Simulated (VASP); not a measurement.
# VOs (Pm-3m) in VASP: single point with PBEsol

Aim: the single point of VOs with PBEsol.

All numbers are computed with VASP 6.6.1; they aren't measurements. Logs are shortened: lines on timing, memory, paths and dates and some standing lists are left out, and cuts for length are marked.

## 1. The cell of the first run

It takes space group Pm-3m (No. 221, cubic). Conventional cell: a = 2.989 Å, b = 2.989 Å, c = 2.989 Å, α = 90.00°, β = 90.00°, γ = 90.00°. Within 3.4 Å of V (site symmetry m-3m) lie 8 Os at 2.59 Å and 6 V at 2.99 Å. Within 3.4 Å of Os (site symmetry m-3m) lie 8 V at 2.59 Å and 6 Os at 2.99 Å.

## 2. Single point, PBEsol, collinear spin, ferromagnetic start

INCAR reads:

```
ALGO = Normal ; EDIFF = 1E-6
ENCUT = 520 ; GGA = PS
ISIF = 2 ; ISMEAR = -1
ISPIN = 2 ; LASPH = T
LCHARG = T ; LELF = T
LMAXMIX = 4 ; LORBIT = 11
LREAL = F ; LVHAR = T
LWAVE = F ; MAGMOM = 1.5 0
NBANDS = 22 ; NELM = 150
PREC = Accurate ; SIGMA = 0.1
```

KPOINTS reads:

```
k-points
0
Gamma
  15 15 15
```

POSCAR reads:

```
VOs
1.0
    2.9888864585      0.0000000000      0.0000000000
    0.0000000000      2.9888864585      0.0000000000
    0.0000000000      0.0000000000      2.9888864585
V Os
1 1
Direct
    0.0000000000      0.0000000000      0.0000000000
    0.5000000000      0.5000000000      0.5000000000
```

Potentials or basis: VASP PAW PBE potentials, release 64 (V_sv, Os).

Started as:

```bash
> cat potpaw_PBE.64/V_sv/POTCAR potpaw_PBE.64/Os/POTCAR > POTCAR
> mpirun -np 1 vasp_std > vasp.out
```

OUTCAR:

```text
EDIFF = 1E-6
   ENCUT = 520
   GGA = PS
   ISIF = 2
   ISMEAR = -1
   ISPIN = 2
   LASPH = T
   LORBIT = 11
   LREAL = F
   NELM = 150
   PREC = Accurate

 ion  position               nearest neighbor table
   1  0.000  0.000  0.000-   2 2.59   2 2.59   2 2.59   2 2.59   2 2.59   2 2.59   2 2.59   2 2.59

   2  0.500  0.500  0.500-   1 2.59   1 2.59   1 2.59   1 2.59   1 2.59   1 2.59   1 2.59   1 2.59

  LATTYP: Found a simple cubic cell.
 ALAT       =     2.9888864585

  Lattice vectors:

 A1 = (   2.9888864585,   0.0000000000,   0.0000000000)
 A2 = (   0.0000000000,   2.9888864585,   0.0000000000)
 A3 = (   0.0000000000,   0.0000000000,   2.9888864585)

Analysis of symmetry for initial positions (statically):
=====================================================================
 Subroutine PRICEL returns:
 Original cell was already a primitive cell.

 Routine SETGRP: Setting up the symmetry group for a
 simple cubic supercell.

 Subroutine GETGRP returns: Found 48 space group operations
 (whereof 48 operations were pure point group operations)
 out of a pool of 48 trial point group operations.

The static configuration has the point symmetry O_h .

Analysis of symmetry for dynamics (positions and initial velocities):
=====================================================================
 Subroutine PRICEL returns:
 Original cell was already a primitive cell.

 Routine SETGRP: Setting up the symmetry group for a
 simple cubic supercell.

 Subroutine GETGRP returns: Found 48 space group operations
 (whereof 48 operations were pure point group operations)
 out of a pool of 48 trial point group operations.

The dynamic configuration has the point symmetry O_h .

Analysis of structural, dynamic, and magnetic symmetry:
=====================================================================
 Subroutine PRICEL returns:
 Original cell was already a primitive cell.

 Routine SETGRP: Setting up the symmetry group for a
 simple cubic supercell.

 Subroutine GETGRP returns: Found 48 space group operations
 (whereof 48 operations were pure point group operations)
 out of a pool of 48 trial point group operations.

The overall configuration has the point symmetry O_h .

 Subroutine INISYM returns: Found 48 space group operations
 (whereof 48 operations are pure point group operations),
 and found     1 'primitive' translations

----------------------------------------------------------------------------------------

                                     Primitive cell

  volume of cell :      26.7010

  direct lattice vectors                    reciprocal lattice vectors
     2.988886459  0.000000000  0.000000000     0.334572763  0.000000000  0.000000000
     0.000000000  2.988886459  0.000000000     0.000000000  0.334572763  0.000000000
     0.000000000  0.000000000  2.988886459     0.000000000  0.000000000  0.334572763

  length of vectors
     2.988886459  2.988886459  2.988886459     0.334572763  0.334572763  0.334572763

  position of ions in fractional coordinates (direct lattice)
     0.000000000  0.000000000  0.000000000
     0.500000000  0.500000000  0.500000000

  ion indices of the primitive-cell ions
   primitive index   ion index
                 1           1
                 2           2

----------------------------------------------------------------------------------------

 KPOINTS: k-points

Automatic generation of k-mesh.
 Grid dimensions read from file:
 generate k-points for:   15   15   15

 Generating k-lattice:

  Cartesian coordinates                     Fractional coordinates (reciprocal lattice)
     0.022304851  0.000000000  0.000000000     0.066666667  0.000000000  0.000000000
     0.000000000  0.022304851  0.000000000     0.000000000  0.066666667  0.000000000
     0.000000000  0.000000000  0.022304851     0.000000000  0.000000000  0.066666667

  Length of vectors
     0.022304851  0.022304851  0.022304851

  Shift w.r.t. Gamma in fractional coordinates (k-lattice)
     0.000000000  0.000000000  0.000000000

 Subroutine IBZKPT returns following result:
 ===========================================

 Found    120 irreducible k-points:

 Following reciprocal coordinates:
            Coordinates               Weight
  0.000000  0.000000  0.000000      1.000000
  0.066667  0.000000  0.000000      6.000000
  0.133333  0.000000  0.000000      6.000000
  0.200000  0.000000  0.000000      6.000000
  0.266667  0.000000  0.000000      6.000000
  0.333333  0.000000  0.000000      6.000000
[... 16 lines left out ...]
  0.266667  0.200000  0.000000     24.000000
  0.333333  0.200000  0.000000     24.000000
 [... further k-points ...]
   k-points           NKPTS =    120   k-points in BZ     NKDIM =    120   number of bands    NBANDS=     22
   number of dos      NEDOS =    301   number of ions     NIONS =      2
   total plane-waves  NPLWV =  13824
   dimension x,y,z NGX =    24 NGY =   24 NGZ =   24
   dimension x,y,z NGXF=    48 NGYF=   48 NGZF=   48
   ions per type =               1   1
   NGX,Y,Z   is equivalent  to a cutoff of  13.35, 13.35, 13.35 a.u.
   NGXF,Y,Z  is equivalent  to a cutoff of  26.70, 26.70, 26.70 a.u.
 SYSTEM =  unknown system
   PREC   = accura    normal or accurate (medium, high low for compatibility)
   ISTART =      0    job   : 0-new  1-cont  2-samecut
   ICHARG =      2    charge: 1-file 2-atom 10-const
   ISPIN  =      2    spin polarized calculation?
   LNONCOLLINEAR =      F non collinear calculations
   LSORBIT =      F    spin-orbit coupling
   LASPH  =      T    aspherical Exc in radial PAW
   ENCUT  =  520.0 eV  38.22 Ry    6.18 a.u.   5.56  5.56  5.56*2*pi/ulx,y,z
   NELM   =    150;   NELMIN=  2; NELMDL= -5     # of ELM steps
   EDIFF  = 0.1E-05   stopping-criterion for ELM
   LREAL  =      F    real-space projection
   EDIFFG = 0.1E-04   stopping-criterion for IOM
   NSW    =      0    number of steps for IOM
   IBRION =     -1    ionic relax: 0-MD 1-quasi-New 2-CG
   NFREE  =      0    steps in history (QN), initial steepest desc. (CG)
   ISIF   =      2    stress and relaxation
   ISYM   =      2    0-nonsym 1-usesym 2-fastsym
   POTIM  = 0.5000    time-step for ionic-motion
   TEBEG  =    0.0;   TEEND  =   0.0 temperature during run
   PSTRESS=    0.0 pullay stress
   NELECT =      21.0000    total number of electrons
   NUPDOWN=      -1.0000    fix difference up-down
   EMIN   =  10.00;   EMAX   =-10.00  energy-range for DOS
   EFERMI =   0.00;   METHOD = LEGACY
   ISMEAR =    -1;   SIGMA  =   0.10  broadening in eV -4-tet -1-fermi 0-gaus
   EFERMI_NEDOS =   21; number of points for ismear=-14 and -15
   IALGO  =     38    algorithm
   IMIX   =      4    mixing-type and parameters
     AMIX     =   0.40;   BMIX     =  1.00
     AMIX_MAG =   1.60;   BMIX_MAG =  1.00
  volume/ion in A,a.u.               =      13.35        90.09
  Fermi-wavevector in a.u.,A,eV,Ry     =   1.511142  2.855644 31.069572  2.283549
  Thomas-Fermi vector in A             =   2.621238
   LORBIT       =     11    0 simple, 1 ext, 2 COOP (PROOUT), +10 PAW based schemes
   GGA     = PS    functional components
   LHFCALC =     F    Hartree Fock is set to
   AEXX    =    0.0000 exact exchange contribution
   IVDW    =     0    specifies the selected vdW correction
   LEPSILON=     F    determine dielectric tensor
   LRPA    =     F    only Hartree local field effects (RPA)
 spin polarized calculation
  energy-cutoff  :      520.00
  volume of cell :       26.70
 maximum number of plane-waves:       739
 NGX is ok and might be reduce to    24
   NGX = 11   NGY = 11   NGZ = 11

 number of electron      20.9999997 magnetization       0.0006650

 Free energy of the ion-electron system (eV)
  ---------------------------------------------------
  ext. energy  EPLUGINS =         0.00000000
  ---------------------------------------------------
  free energy    TOTEN  =       -22.37490623 eV

  energy without entropy =      -22.29190034  energy(sigma->0) =      -22.33340328

 E-fermi :  10.3695     XC(G=0): -13.8023

 val. band max:       10.3600224027   @ k =   0.2667   0.2667   0.0667
 cond. band min:      10.3763932452   @ k =   0.4667   0.2667   0.0000
 fundamental gap:      0.0163708425
 Fermi energy:        10.3694559239

 spin component 1

 k-point     1 :       0.0000    0.0000    0.0000
  band No.  band energies     occupation
      1     -54.1982      1.00000
      2     -28.0726      1.00000
      3     -28.0726      1.00000
      4     -28.0726      1.00000
      5       0.7195      1.00000
      6       4.0135      1.00000
[... 14 lines left out ...]
     21      28.3966      0.00000
     22      29.3543      0.00000

 k-point     2 :       0.0667    0.0000    0.0000
  band No.  band energies     occupation
      1     -54.1973      1.00000
      2     -28.0812      1.00000
      3     -28.0725      1.00000
      4     -28.0725      1.00000
      5       0.8230      1.00000
      6       4.0633      1.00000
[... 14 lines left out ...]
     21      28.5498      0.00000
     22      29.2545      0.00000

 k-point     3 :       0.1333    0.0000    0.0000
  band No.  band energies     occupation
      1     -54.1947      1.00000
      2     -28.1055      1.00000
      3     -28.0722      1.00000
      4     -28.0722      1.00000
      5       1.1249      1.00000
      6       4.2109      1.00000
[... 14 lines left out ...]
     21      28.9928      0.00000
     22      28.9928      0.00000
[... 476 lines left out ...]
 k-point    23 :       0.2667    0.2000    0.0000
  band No.  band energies     occupation
      1     -54.1806      1.00000
      2     -28.1746      1.00000
      3     -28.1290      1.00000
      4     -28.0669      1.00000
      5       2.8489      1.00000
      6       5.0157      1.00000
[... 14 lines left out ...]
     21      29.3858      0.00000
     22      31.5091      0.00000

 k-point    24 :       0.3333    0.2000    0.0000
  band No.  band energies     occupation
      1     -54.1770      1.00000
      2     -28.2091      1.00000
      3     -28.1268      1.00000
      4     -28.0652      1.00000
      5       3.3514      1.00000
      6       5.1635      1.00000
[... 14 lines left out ...]
     21      28.6507      0.00000
     22      31.7832      0.00000

 [... further k-points ...]

 spin component 2

 k-point     1 :       0.0000    0.0000    0.0000
  band No.  band energies     occupation
      1     -54.1976      1.00000
      2     -28.0720      1.00000
      3     -28.0720      1.00000
      4     -28.0720      1.00000
      5       0.7197      1.00000
      6       4.0136      1.00000
[... 14 lines left out ...]
     21      28.3967      0.00000
     22      29.3545      0.00000

 k-point     2 :       0.0667    0.0000    0.0000
  band No.  band energies     occupation
      1     -54.1966      1.00000
      2     -28.0806      1.00000
      3     -28.0718      1.00000
      4     -28.0718      1.00000
      5       0.8231      1.00000
      6       4.0634      1.00000
[... 14 lines left out ...]
     21      28.5499      0.00000
     22      29.2547      0.00000

 k-point     3 :       0.1333    0.0000    0.0000
  band No.  band energies     occupation
      1     -54.1940      1.00000
      2     -28.1048      1.00000
      3     -28.0715      1.00000
      4     -28.0715      1.00000
      5       1.1250      1.00000
      6       4.2110      1.00000
[... 14 lines left out ...]
     21      28.9929      0.00000
     22      28.9929      0.00000
[... 476 lines left out ...]
 k-point    23 :       0.2667    0.2000    0.0000
  band No.  band energies     occupation
      1     -54.1800      1.00000
      2     -28.1740      1.00000
      3     -28.1284      1.00000
      4     -28.0662      1.00000
      5       2.8491      1.00000
      6       5.0158      1.00000
[... 14 lines left out ...]
     21      29.3859      0.00000
     22      31.5094      0.00000

 k-point    24 :       0.3333    0.2000    0.0000
  band No.  band energies     occupation
      1     -54.1763      1.00000
      2     -28.2084      1.00000
      3     -28.1261      1.00000
      4     -28.0645      1.00000
      5       3.3515      1.00000
      6       5.1636      1.00000
[... 14 lines left out ...]
     21      28.6508      0.00000
     22      31.7811      0.00000

 [... further k-points ...]

------------------------ aborting loop because EDIFF is reached ----------------------------------------

  FORCE on cell =-STRESS in cart. coord.  units (eV):
  Direction    XX          YY          ZZ          XY          YZ          ZX
  --------------------------------------------------------------------------------------
  -------------------------------------------------------------------------------------
  Total        0.0766766      0.0766766      0.0766766      0.0000000      0.0000000     -0.0000000
  in kB        4.6009268      4.6009268      4.6009268      0.0000000      0.0000000     -0.0000000
  external PRESSURE =       4.6009268 kB  Pullay stress =       0.0000000 kB

 VOLUME and BASIS-vectors are now :
 -----------------------------------------------------------------------------
  energy-cutoff  :      520.00
  volume of cell :       26.70
      direct lattice vectors                 reciprocal lattice vectors
     2.988886459  0.000000000  0.000000000     0.334572763  0.000000000  0.000000000
     0.000000000  2.988886459  0.000000000     0.000000000  0.334572763  0.000000000
     0.000000000  0.000000000  2.988886459     0.000000000  0.000000000  0.334572763

 POSITION                                       TOTAL-FORCE (eV/Angst)
 -----------------------------------------------------------------------------------
      0.00000      0.00000      0.00000         0.000000      0.000000      0.000000
      1.49444      1.49444      1.49444         0.000000      0.000000      0.000000
 -----------------------------------------------------------------------------------
    total drift:                                0.000000      0.000000      0.000000

  FREE ENERGIE OF THE ION-ELECTRON SYSTEM (eV)
  ---------------------------------------------------
  free  energy   TOTEN  =       -22.3749062256 eV

  energy  without entropy=      -22.2919003355  energy(sigma->0) =      -22.33340328

 total charge

# of ion       s       p       d       tot
------------------------------------------
    1        2.327   6.304   3.070  11.702
    2        0.696   0.713   6.039   7.448
--------------------------------------------------
tot          3.023   7.017   9.110  19.150

 magnetization (x)

# of ion       s       p       d       tot
------------------------------------------
    1        0.000   0.000   0.001   0.001
    2       -0.000   0.000  -0.000  -0.000
--------------------------------------------------
tot          0.000   0.000   0.000   0.000
```

It took 3.1 min on 1 thread of Intel Xeon 8259CL, shared host; peak memory 0.24 GiB.

Results:

```yaml
Free_energy: -22.3749 eV
Pressure: 0.5 GPa
Net_moment: 0.00 μB per cell
Valence_electrons_inside_the_program's_atomic_spheres: V 11.70; Os 7.45
```

Levels at points of the mesh, in eV from the Fermi level:
Spin up:
```csv
k point,band 8,band 9,band 10,band 11,band 12,band 13
"(0.00, 0.00, 0.00)",-2.13,-2.13,-2.13,0.84,0.84,2.69
```
Spin down:
```
           k point  band 6  band 7  band 8  band 9  band 10  band 11  band 12  band 13  band 14  band 15
(0.00, 0.00, 0.00)   -6.36   -6.36   -2.13   -2.13    -2.13     0.84     0.84     2.69     2.69     2.69
```

Caveat: the PAW data sets were made with another functional, which shifts forces and pressure a little; spin-orbit coupling is left out, which moves the levels of the heavy elements.
